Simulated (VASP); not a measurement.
# ScPd (Pm-3m) in VASP: notebook

Runs on ScPd. Level: PBEsol. Tasks: single point.

Everything below comes from runs of VASP 6.6.1. Logs are shortened: lines on timing, memory, paths and dates and some standing lists are left out, and cuts for length are marked.

### 1 The cell of the first run

It takes space group Pm-3m (No. 221, cubic). The conventional cell has a = 2.606 Å, b = 2.606 Å, c = 2.606 Å, α = 90.00°, β = 90.00°, γ = 90.00°. Within 3.0 Å of Sc (site symmetry m-3m) lie 8 Pd at 2.26 Å and 6 Sc at 2.61 Å. Pd (site symmetry m-3m) has 8 Sc at 2.26 Å and 6 Pd at 2.61 Å within 3.0 Å.

### 2 Single point, PBEsol

Contents of INCAR:

```
SYSTEM = ScPd
  ALGO = Normal
  EDIFF = 1E-6
  ENCUT = 520
  GGA = PS
  ISIF = 2
  ISMEAR = -1
  LASPH = .True.
  LCHARG = .False.
  LREAL = .False.
  LWAVE = .False.
  NBANDS = 18
  NELM = 100
  PREC = Accurate
  SIGMA = 0.05
```

Contents of KPOINTS:

```
k-points
0
Gamma
  11 11 11
  0 0 0
```

Contents of POSCAR:

```
ScPd
1.0
    2.6057188268      0.0000000000      0.0000000000
    0.0000000000      2.6057188268      0.0000000000
    0.0000000000      0.0000000000      2.6057188268
Sc Pd
1 1
Direct
    0.5000000000      0.5000000000      0.5000000000
    0.0000000000      0.0000000000      0.0000000000
```

Potentials or basis: VASP PAW PBE potentials, release 64 (Sc_sv, Pd).

Started as:

```console
> cat potpaw_PBE.64/Sc_sv/POTCAR potpaw_PBE.64/Pd/POTCAR > POTCAR
> mpirun -np 1 vasp_std > vasp.out
```

OUTCAR:

```text
SYSTEM = ScPd
   EDIFF = 1E-6
   ENCUT = 520
   GGA = PS
   ISIF = 2
   ISMEAR = -1
   LASPH = .True.
   LREAL = .False.
   NELM = 100
   PREC = Accurate

 ion  position               nearest neighbor table
   1  0.500  0.500  0.500-   2 2.26   2 2.26   2 2.26   2 2.26   2 2.26   2 2.26   2 2.26   2 2.26

   2  0.000  0.000  0.000-   1 2.26   1 2.26   1 2.26   1 2.26   1 2.26   1 2.26   1 2.26   1 2.26

  LATTYP: Found a simple cubic cell.
 ALAT       =     2.6057188268

  Lattice vectors:

 A1 = (   2.6057188268,   0.0000000000,   0.0000000000)
 A2 = (   0.0000000000,   2.6057188268,   0.0000000000)
 A3 = (   0.0000000000,   0.0000000000,   2.6057188268)

Analysis of symmetry for initial positions (statically):
=====================================================================
 Subroutine PRICEL returns:
 Original cell was already a primitive cell.

 Routine SETGRP: Setting up the symmetry group for a
 simple cubic supercell.

 Subroutine GETGRP returns: Found 48 space group operations
 (whereof 48 operations were pure point group operations)
 out of a pool of 48 trial point group operations.

The static configuration has the point symmetry O_h .

Analysis of symmetry for dynamics (positions and initial velocities):
=====================================================================
 Subroutine PRICEL returns:
 Original cell was already a primitive cell.

 Routine SETGRP: Setting up the symmetry group for a
 simple cubic supercell.

 Subroutine GETGRP returns: Found 48 space group operations
 (whereof 48 operations were pure point group operations)
 out of a pool of 48 trial point group operations.

The dynamic configuration has the point symmetry O_h .

 Subroutine INISYM returns: Found 48 space group operations
 (whereof 48 operations are pure point group operations),
 and found     1 'primitive' translations

----------------------------------------------------------------------------------------

                                     Primitive cell

  volume of cell :      17.6922

  direct lattice vectors                    reciprocal lattice vectors
     2.605718827  0.000000000  0.000000000     0.383771261  0.000000000  0.000000000
     0.000000000  2.605718827  0.000000000     0.000000000  0.383771261  0.000000000
     0.000000000  0.000000000  2.605718827     0.000000000  0.000000000  0.383771261

  length of vectors
     2.605718827  2.605718827  2.605718827     0.383771261  0.383771261  0.383771261

  position of ions in fractional coordinates (direct lattice)
     0.500000000  0.500000000  0.500000000
     0.000000000  0.000000000  0.000000000

  ion indices of the primitive-cell ions
   primitive index   ion index
                 1           1
                 2           2

----------------------------------------------------------------------------------------

 KPOINTS: k-points

Automatic generation of k-mesh.
 Grid dimensions read from file:
 generate k-points for:   11   11   11

 Generating k-lattice:

  Cartesian coordinates                     Fractional coordinates (reciprocal lattice)
     0.034888296  0.000000000  0.000000000     0.090909091  0.000000000  0.000000000
     0.000000000  0.034888296  0.000000000     0.000000000  0.090909091  0.000000000
     0.000000000  0.000000000  0.034888296     0.000000000  0.000000000  0.090909091

  Length of vectors
     0.034888296  0.034888296  0.034888296

  Shift w.r.t. Gamma in fractional coordinates (k-lattice)
     0.000000000  0.000000000  0.000000000

 Subroutine IBZKPT returns following result:
 ===========================================

 Found     56 irreducible k-points:

 Following reciprocal coordinates:
            Coordinates               Weight
  0.000000  0.000000  0.000000      1.000000
  0.090909  0.000000  0.000000      6.000000
  0.181818  0.000000  0.000000      6.000000
  0.272727  0.000000  0.000000      6.000000
  0.363636  0.000000  0.000000      6.000000
  0.454545  0.000000  0.000000      6.000000
[... 16 lines left out ...]
  0.181818  0.090909  0.090909     24.000000
  0.272727  0.090909  0.090909     24.000000
 [... further k-points ...]
   k-points           NKPTS =     56   k-points in BZ     NKDIM =     56   number of bands    NBANDS=     18
   number of dos      NEDOS =    301   number of ions     NIONS =      2
   total plane-waves  NPLWV =   8000
   dimension x,y,z NGX =    20 NGY =   20 NGZ =   20
   dimension x,y,z NGXF=    40 NGYF=   40 NGZF=   40
   ions per type =               1   1
   NGX,Y,Z   is equivalent  to a cutoff of  12.76, 12.76, 12.76 a.u.
   NGXF,Y,Z  is equivalent  to a cutoff of  25.52, 25.52, 25.52 a.u.
 SYSTEM =  ScPd
   PREC   = accura    normal or accurate (medium, high low for compatibility)
   ISTART =      0    job   : 0-new  1-cont  2-samecut
   ICHARG =      2    charge: 1-file 2-atom 10-const
   ISPIN  =      1    spin polarized calculation?
   LNONCOLLINEAR =      F non collinear calculations
   LSORBIT =      F    spin-orbit coupling
   LASPH  =      T    aspherical Exc in radial PAW
   ENCUT  =  520.0 eV  38.22 Ry    6.18 a.u.   4.84  4.84  4.84*2*pi/ulx,y,z
   NELM   =    100;   NELMIN=  2; NELMDL= -5     # of ELM steps
   EDIFF  = 0.1E-05   stopping-criterion for ELM
   LREAL  =      F    real-space projection
   EDIFFG = 0.1E-04   stopping-criterion for IOM
   NSW    =      0    number of steps for IOM
   IBRION =     -1    ionic relax: 0-MD 1-quasi-New 2-CG
   NFREE  =      0    steps in history (QN), initial steepest desc. (CG)
   ISIF   =      2    stress and relaxation
   ISYM   =      2    0-nonsym 1-usesym 2-fastsym
   POTIM  = 0.5000    time-step for ionic-motion
   TEBEG  =    0.0;   TEEND  =   0.0 temperature during run
   PSTRESS=    0.0 pullay stress
   NELECT =      21.0000    total number of electrons
   NUPDOWN=      -1.0000    fix difference up-down
   EMIN   =  10.00;   EMAX   =-10.00  energy-range for DOS
   EFERMI =   0.00;   METHOD = LEGACY
   ISMEAR =    -1;   SIGMA  =   0.05  broadening in eV -4-tet -1-fermi 0-gaus
   EFERMI_NEDOS =   21; number of points for ismear=-14 and -15
   IALGO  =     38    algorithm
   IMIX   =      4    mixing-type and parameters
     AMIX     =   0.40;   BMIX     =  1.00
     AMIX_MAG =   1.60;   BMIX_MAG =  1.00
  volume/ion in A,a.u.               =       8.85        59.70
  Fermi-wavevector in a.u.,A,eV,Ry     =   1.733353  3.275562 40.878881  3.004513
  Thomas-Fermi vector in A             =   2.807356
   LORBIT       =      0    0 simple, 1 ext, 2 COOP (PROOUT), +10 PAW based schemes
   GGA     = PS    functional components
   LHFCALC =     F    Hartree Fock is set to
   AEXX    =    0.0000 exact exchange contribution
   IVDW    =     0    specifies the selected vdW correction
   LEPSILON=     F    determine dielectric tensor
   LRPA    =     F    only Hartree local field effects (RPA)
 non-spin polarized calculation
  energy-cutoff  :      520.00
  volume of cell :       17.69
 maximum number of plane-waves:       491
 NGX is ok and might be reduce to    20
   NGX =  9   NGY =  9   NGZ =  9

 number of electron      21.0000002 magnetization

 Free energy of the ion-electron system (eV)
  ---------------------------------------------------
  ext. energy  EPLUGINS =         0.00000000
  ---------------------------------------------------
  free energy    TOTEN  =        -4.06838549 eV

  energy without entropy =       -4.05727079  energy(sigma->0) =       -4.06282814

 E-fermi :  18.1898     XC(G=0): -16.0132

 val. band max:       18.1668019411   @ k =   0.4545   0.1818   0.0909
 cond. band min:      18.1938493961   @ k =   0.4545   0.2727   0.1818
 fundamental gap:      0.0270474550
 Fermi energy:        18.1897901006

 k-point     1 :       0.0000    0.0000    0.0000
  band No.  band energies     occupation
      1     -30.9665      2.00000
      2      -8.9890      2.00000
      3      -8.9890      2.00000
      4      -8.9890      2.00000
      5       6.6079      2.00000
      6       6.6079      2.00000
[... 10 lines left out ...]
     17      31.8816      0.00000
     18      31.8816      0.00000

 k-point     2 :       0.0909    0.0000    0.0000
  band No.  band energies     occupation
      1     -30.9335      2.00000
      2      -9.1914      2.00000
      3      -8.9948      2.00000
      4      -8.9948      2.00000
      5       6.7188      2.00000
      6       6.9180      2.00000
[... 10 lines left out ...]
     17      32.7983      0.00000
     18      32.7983      0.00000

 k-point     3 :       0.1818    0.0000    0.0000
  band No.  band energies     occupation
      1     -30.8443      2.00000
      2      -9.7082      2.00000
      3      -9.0105      2.00000
      4      -9.0105      2.00000
      5       7.0378      2.00000
      6       7.7779      2.00000
[... 10 lines left out ...]
     17      34.9149      0.00000
     18      34.9149      0.00000

 k-point     4 :       0.2727    0.0000    0.0000
  band No.  band energies     occupation
      1     -30.7254      2.00000
      2     -10.3372      2.00000
      3      -9.0318      2.00000
      4      -9.0318      2.00000
      5       7.5165      2.00000
      6       8.9826      2.00000
[... 375 lines left out ...]
      4      -9.1457      2.00000
      5       7.2238      2.00000
      6       7.2238      2.00000
[... 10 lines left out ...]
     17      32.6101      0.00000
     18      33.2450      0.00000

 k-point    23 :       0.1818    0.0909    0.0909
  band No.  band energies     occupation
      1     -30.7907      2.00000
      2      -9.6976      2.00000
      3      -9.1837      2.00000
      4      -9.1628      2.00000
      5       7.5010      2.00000
      6       8.0626      2.00000
[... 10 lines left out ...]
     17      34.4994      0.00000
     18      34.6422      0.00000

 k-point    24 :       0.2727    0.0909    0.0909
  band No.  band energies     occupation
      1     -30.6824      2.00000
      2     -10.2850      2.00000
      3      -9.1858      2.00000
      4      -9.1591      2.00000
      5       7.9098      2.00000
      6       9.2205      2.00000
[... 10 lines left out ...]
     17      36.2620      0.00000
     18      36.9663      0.00000

 [... further k-points ...]

------------------------ aborting loop because EDIFF is reached ----------------------------------------

  FORCE on cell =-STRESS in cart. coord.  units (eV):
  Direction    XX          YY          ZZ          XY          YZ          ZX
  --------------------------------------------------------------------------------------
  -------------------------------------------------------------------------------------
  Total       37.7230419     37.7230419     37.7230419     -0.0000000     -0.0000000     -0.0000000
  in kB     3416.1319383   3416.1319383   3416.1319383     -0.0000000     -0.0000000     -0.0000000
  external PRESSURE =    3416.1319383 kB  Pullay stress =       0.0000000 kB

 VOLUME and BASIS-vectors are now :
 -----------------------------------------------------------------------------
  energy-cutoff  :      520.00
  volume of cell :       17.69
      direct lattice vectors                 reciprocal lattice vectors
     2.605718827  0.000000000  0.000000000     0.383771261  0.000000000  0.000000000
     0.000000000  2.605718827  0.000000000     0.000000000  0.383771261  0.000000000
     0.000000000  0.000000000  2.605718827     0.000000000  0.000000000  0.383771261

 POSITION                                       TOTAL-FORCE (eV/Angst)
 -----------------------------------------------------------------------------------
      1.30286      1.30286      1.30286         0.000000      0.000000      0.000000
      0.00000      0.00000      0.00000         0.000000      0.000000      0.000000
 -----------------------------------------------------------------------------------
    total drift:                               -0.000000      0.000000      0.000000

  FREE ENERGIE OF THE ION-ELECTRON SYSTEM (eV)
  ---------------------------------------------------
  free  energy   TOTEN  =        -4.0683854920 eV

  energy  without entropy=       -4.0572707945  energy(sigma->0) =       -4.06282814
```

Run time: 14 s. Hardware: 1 thread of Intel Xeon 8259CL, shared host; peak memory 0.14 GiB.

What came out:

```
Free energy            : -4.0684 eV
Pressure               : 341.6 GPa
Band gap on the k mesh : zero (an odd number of electrons rules out a gap without spin polarisation)
```

Levels at points of the mesh, in eV from the Fermi level:
```csv
k point,band 6,band 7,band 8,band 9,band 10,band 11,band 12,band 13,band 14,band 15
"(0.00, 0.00, 0.00)",-11.58,-9.00,-6.06,-6.06,-6.06,1.40,1.40,6.27,6.27,6.27
```

Caveat: the cell stands under pressure; the PAW data sets were made with another functional, which shifts forces and pressure a little.

### 3 Single point, PBEsol (8.85 Å³/atom)

Contents of INCAR:

```
  PREC = Accurate
  ENCUT = 520
  EDIFF = 1E-6
  ISMEAR = -1
  SIGMA = 0.05
  LREAL = F
  LASPH = T
  NELM = 100
  ALGO = Normal
  ISIF = 2
  LWAVE = F
  LCHARG = T
  GGA = PS
  LELF = T
  LVHAR = T
  NBANDS = 18
```

Contents of KPOINTS:

```
regular mesh
0
Gamma
  11 11 11
```

POSCAR is that of step 2.

Potentials or basis: VASP PAW PBE potentials, release 64 (Sc_sv, Pd).

Started as:

```console
> cat potpaw_PBE.64/Sc_sv/POTCAR potpaw_PBE.64/Pd/POTCAR > POTCAR
> mpirun -np 1 vasp_std > vasp.out
```

Run time: 14 s. Hardware: 1 thread of Intel Xeon 8259CL, shared host; peak memory 0.14 GiB.

It converged, with:

- Free energy: -4.0684 eV
- Pressure: 341.6 GPa
- Band gap on the k mesh: zero (an odd number of electrons rules out a gap without spin polarisation)

Levels at points of the mesh, in eV from the Fermi level:
```csv
k point,band 8,band 9,band 10,band 11,band 12,band 13
"(0.00, 0.00, 0.00)",-6.06,-6.06,-6.06,1.40,1.40,6.27
```

Caveat: the cell stands under pressure; the PAW data sets were made with another functional, which shifts forces and pressure a little.

### 4 Single point, PBEsol

This run uses another cell than the first one, of 10.62 Å³/atom.

Contents of INCAR:

```
SYSTEM = ScPd
ALGO     = Normal         ! electronic algorithm
EDIFF    = 1E-7           ! SCF threshold, eV
ENCUT    = 520            ! plane-wave cutoff, eV
GGA      = PS             ! functional
ISIF     = 2              ! what is computed and relaxed
ISMEAR   = -1             ! smearing method
LASPH    = .True.         ! aspherical terms in the spheres
LCHARG   = .False.        ! write CHGCAR
LREAL    = .False.        ! projectors in reciprocal space
LWAVE    = .False.        ! write WAVECAR
NBANDS   = 18             ! bands
NELM     = 100            ! most SCF steps
PREC     = Accurate       ! precision mode
SIGMA    = 0.05           ! smearing width, eV
```

Contents of KPOINTS:

```
k-points
0
Gamma
  11 11 11
  0 0 0
```

Contents of POSCAR:

```
ScPd
1.0
    2.7689894402      0.0000000000      0.0000000000
    0.0000000000      2.7689894402      0.0000000000
    0.0000000000      0.0000000000      2.7689894402
Sc Pd
1 1
Direct
    0.5000000000      0.5000000000      0.5000000000
    0.0000000000      0.0000000000      0.0000000000
```

Started as:

```console
> cat potpaw_PBE.64/Sc_sv/POTCAR potpaw_PBE.64/Pd/POTCAR > POTCAR
> mpirun -np 1 vasp_std > vasp.out
```

It took 20 s on 1 thread of Intel Xeon 8259CL, shared host; peak memory 0.16 GiB.

The run converged. Its results:

| Quantity | Value |
| --- | --- |
| Free energy | -9.5172 eV |
| Pressure | 173.2 GPa |
| Band gap on the k mesh | zero (an odd number of electrons rules out a gap without spin polarisation) |

Levels at points of the mesh, in eV from the Fermi level:
```tsv
k point	band 8	band 9	band 10	band 11	band 12	band 13
(0.00, 0.00, 0.00)	-4.94	-4.94	-4.94	1.52	1.52	5.51
```

Caveat: the cell stands under pressure; the PAW data sets were made with another functional, which shifts forces and pressure a little.

### 5 Single point, PBEsol

This run uses another cell than the first one, of 13.27 Å³/atom.

Contents of INCAR:

```
PREC = Accurate ; ENCUT = 520
EDIFF = 1E-6 ; ISMEAR = -1
SIGMA = 0.05 ; LREAL = F
LASPH = T ; NELM = 60
ALGO = Normal ; ISIF = 2
LWAVE = F ; LCHARG = T
GGA = PS ; LELF = T
LVHAR = T ; NBANDS = 18
```

Contents of KPOINTS:

```
regular mesh
0
Gamma
  11 11 11
```

Contents of POSCAR:

```
ScPd
1.0
    2.9828034531      0.0000000000      0.0000000000
    0.0000000000      2.9828034531      0.0000000000
    0.0000000000      0.0000000000      2.9828034531
Sc Pd
1 1
Direct
    0.5000000000      0.5000000000      0.5000000000
    0.0000000000      0.0000000000      0.0000000000
```

Started as:

```console
> cat potpaw_PBE.64/Sc_sv/POTCAR potpaw_PBE.64/Pd/POTCAR > POTCAR
> mpirun -np 1 vasp_std > vasp.out
```

Wall time 22 s (1 thread of Intel Xeon 8259CL, shared host); peak memory 0.16 GiB.

Results (log left out):

- Free energy: -13.1175 eV
- Pressure: 60.4 GPa
- Band gap on the k mesh: zero (an odd number of electrons rules out a gap without spin polarisation)

Levels at points of the mesh, in eV from the Fermi level:
```tsv
k point	band 7	band 8	band 9	band 10	band 11	band 12	band 13	band 14
(0.00, 0.00, 0.00)	-6.88	-3.93	-3.93	-3.93	1.40	1.40	4.46	4.46
```

Caveat: the cell stands under pressure; the PAW data sets were made with another functional, which shifts forces and pressure a little.

### 6 The runs side by side

```csv
cell,gap on the mesh (eV),pressure (GPa)
"a = 2.606 Å, 2 atoms",none,341.6
"a = 2.769 Å, 2 atoms",none,173.2
"a = 2.983 Å, 2 atoms",none,60.4
```

Alike in all rows: task single point; level PBEsol; potentials or basis VASP PAW PBE potentials, release 64 (Sc_sv, Pd); no spin polarisation; k mesh 11 × 11 × 11; cutoff (eV) 520; smearing fermi-dirac 0.05 eV.

Caveats: the cell stands under pressure; the PAW data sets were made with another functional, which shifts forces and pressure a little.

Total energies depend on the potentials used, so only differences within one code and one set of settings carry meaning.

The gap in the log of VASP goes by the Fermi energy; the results here count the filled bands.